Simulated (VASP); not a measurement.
# Li3Sn (Fm-3m) in VASP: further runs, part 2 of 2

VASP 6.6.1. The steps go on from the part before.

## (3) Single point, PBEsol+D3(BJ)

This run uses another cell than the first one, of 15.88 Å³/atom.

File INCAR:

```
SYSTEM = Li3Sn
ALGO = Normal ; EDIFF = 1E-6
ENCUT = 750 ; GGA = PS
GGA_COMPAT = .FALSE. ; ISIF = 2
ISMEAR = 1 ; IVDW = 12
LASPH = .TRUE. ; LCHARG = .FALSE.
LREAL = .FALSE. ; LWAVE = .FALSE.
NBANDS = 20 ; NELM = 120
PREC = Accurate ; SIGMA = 0.1
```

File KPOINTS:

```
k-points
0
G
  6 6 6
  0 0 0
```

File POSCAR:

```
Li3Sn
1.0
    0.0000000000      3.1665853657      3.1665853657
    3.1665853657      0.0000000000      3.1665853657
    3.1665853657      3.1665853657      0.0000000000
Li Sn
3 1
Direct
    0.2500000000      0.2500000000      0.2500000000
    0.7500000000      0.7500000000      0.7500000000
    0.5000000000      0.5000000000      0.5000000000
    0.0000000000      0.0000000000      0.0000000000
```

Potentials or basis: VASP PAW PBE potentials, release 64 (Li_sv, Sn_d).

On the command line:

```console
cat potpaw_PBE.64/Li_sv/POTCAR potpaw_PBE.64/Sn_d/POTCAR > POTCAR
mpirun -np 1 vasp_std > vasp.out
```

Run time: 31 s. Hardware: 1 thread of Intel Xeon Platinum 8488C (Sapphire Rapids), shared host; peak memory 0.25 GiB.

The run converged. Its results:

```yaml
Free_energy: -12.8565 eV
Pressure: -0.1 GPa
Band_gap_on_the_k_mesh: zero (an odd number of electrons rules out a gap without spin polarisation)
Dispersion_energy_per_atom: -0.278 eV
```

Levels at points of the mesh, in eV from the Fermi level:
| k point | band 10 | band 11 | band 12 | band 13 | band 14 | band 15 |
| --- | --- | --- | --- | --- | --- | --- |
| (0.00, 0.00, 0.00) | 1.39 | 1.39 | 1.39 | 3.50 | 3.50 | 3.50 |
| (0.50, 0.00, 0.00) | -3.40 | 0.49 | 0.49 | 2.67 | 2.67 | 3.77 |
| (0.50, 0.50, 0.00) | -2.83 | -1.52 | -1.52 | 1.51 | 3.75 | 8.63 |

Caveat: the PAW data sets were made with another functional, which shifts forces and pressure a little; spin-orbit coupling is left out, which moves the levels of the heavy elements.

## (4) Single point, LDA

This run uses another cell than the first one, of 16.27 Å³/atom.

File INCAR:

```
ALGO = Normal ; EDIFF = 1E-6
ENCUT = 750 ; GGA = CA
GGA_COMPAT = False ; ISIF = 2
ISMEAR = 1 ; LASPH = True
LCHARG = True ; LELF = True
LREAL = False ; LVHAR = True
LWAVE = False ; NBANDS = 20
NELM = 120 ; PREC = Accurate
SIGMA = 0.1
```

File KPOINTS:

```
k-points
0
Gamma
  6 6 6
```

File POSCAR:

```
Li3Sn
1.0
    0.0000000000      3.1926467351      3.1926467351
    3.1926467351      0.0000000000      3.1926467351
    3.1926467351      3.1926467351      0.0000000000
Li Sn
3 1
Direct
    0.2500000000      0.2500000000      0.2500000000
    0.7500000000      0.7500000000      0.7500000000
    0.5000000000      0.5000000000      0.5000000000
    0.0000000000      0.0000000000      0.0000000000
```

Potentials or basis: VASP PAW LDA potentials, release 64 (Li_sv, Sn_d).

On the command line:

```console
cat potpaw_LDA.64/Li_sv/POTCAR potpaw_LDA.64/Sn_d/POTCAR > POTCAR
mpirun -np 1 vasp_std > vasp.out
```

OUTCAR:

```text
EDIFF = 1E-6
   ENCUT = 750
   GGA = CA
   ISIF = 2
   ISMEAR = 1
   LASPH = True
   LREAL = False
   NELM = 120
   PREC = Accurate

 ion  position               nearest neighbor table
   1  0.250  0.250  0.250-   4 2.76   4 2.76   4 2.76   4 2.76
   2  0.750  0.750  0.750-   4 2.76   4 2.76   4 2.76   4 2.76
   3  0.500  0.500  0.500-
   4  0.000  0.000  0.000-   2 2.76   2 2.76   2 2.76   1 2.76   1 2.76   1 2.76   2 2.76   1 2.76

  LATTYP: Found a face centered cubic cell.
[... 554 lines left out ...]
  FORCE on cell =-STRESS in cart. coord.  units (eV):
  Direction    XX          YY          ZZ          XY          YZ          ZX
  --------------------------------------------------------------------------------------
  -------------------------------------------------------------------------------------
  Total       -0.0418399     -0.0418399     -0.0418399      0.0000000     -0.0000000      0.0000000
  in kB       -1.0299560     -1.0299560     -1.0299560      0.0000000     -0.0000000      0.0000000
  external PRESSURE =      -1.0299560 kB  Pullay stress =       0.0000000 kB

 VOLUME and BASIS-vectors are now :
 -----------------------------------------------------------------------------
  energy-cutoff  :      750.00
  volume of cell :       65.09
      direct lattice vectors                 reciprocal lattice vectors
     0.000000000  3.192646735  3.192646735    -0.156609873  0.156609873  0.156609873
     3.192646735  0.000000000  3.192646735     0.156609873 -0.156609873  0.156609873
     3.192646735  3.192646735  0.000000000     0.156609873  0.156609873 -0.156609873

 POSITION                                       TOTAL-FORCE (eV/Angst)
 -----------------------------------------------------------------------------------
      1.59632      1.59632      1.59632        -0.000000     -0.000000     -0.000000
      4.78897      4.78897      4.78897         0.000000      0.000000      0.000000
      3.19265      3.19265      3.19265        -0.000000      0.000000      0.000000
      0.00000      0.00000      0.00000        -0.000000      0.000000      0.000000
 -----------------------------------------------------------------------------------
    total drift:                               -0.000000      0.000000      0.000000

  FREE ENERGIE OF THE ION-ELECTRON SYSTEM (eV)
  ---------------------------------------------------
  free  energy   TOTEN  =       -12.4400879504 eV

  energy  without entropy=      -12.4377855361  energy(sigma->0) =      -12.43932048
```

Wall time 26 s (1 thread of Intel Xeon Platinum 8488C (Sapphire Rapids), shared host); peak memory 0.2 GiB.

What came out:

- Free energy: -12.4401 eV
- Pressure: -0.1 GPa
- Band gap on the k mesh: zero (an odd number of electrons rules out a gap without spin polarisation)

Caveat: spin-orbit coupling is left out, which moves the levels of the heavy elements.

## (5) Summary

```csv
level,potentials or basis,cell,gap on the mesh (eV),pressure (GPa)
BLYP+D3(BJ),"VASP PAW PBE potentials, release 64 (Li_sv, Sn_d)","a = 4.393 Å, angles 60.0°, 4 atoms",none,0.0
PBEsol+D3(BJ),"VASP PAW PBE potentials, release 64 (Li_sv, Sn_d)","a = 4.478 Å, angles 60.0°, 4 atoms",none,-0.1
LDA,"VASP PAW LDA potentials, release 64 (Li_sv, Sn_d)","a = 4.515 Å, angles 60.0°, 4 atoms",none,-0.1
```

Alike in all rows: task single point; no spin polarisation; k mesh 6 × 6 × 6; cutoff (eV) 750; smearing methfessel-paxton 0.1 eV.

Caveats: spin-orbit coupling is left out, which moves the levels of the heavy elements; the PAW data sets were made with another functional, which shifts forces and pressure a little (at least some runs).

Absolute energies hang on the potentials; compare differences alone.
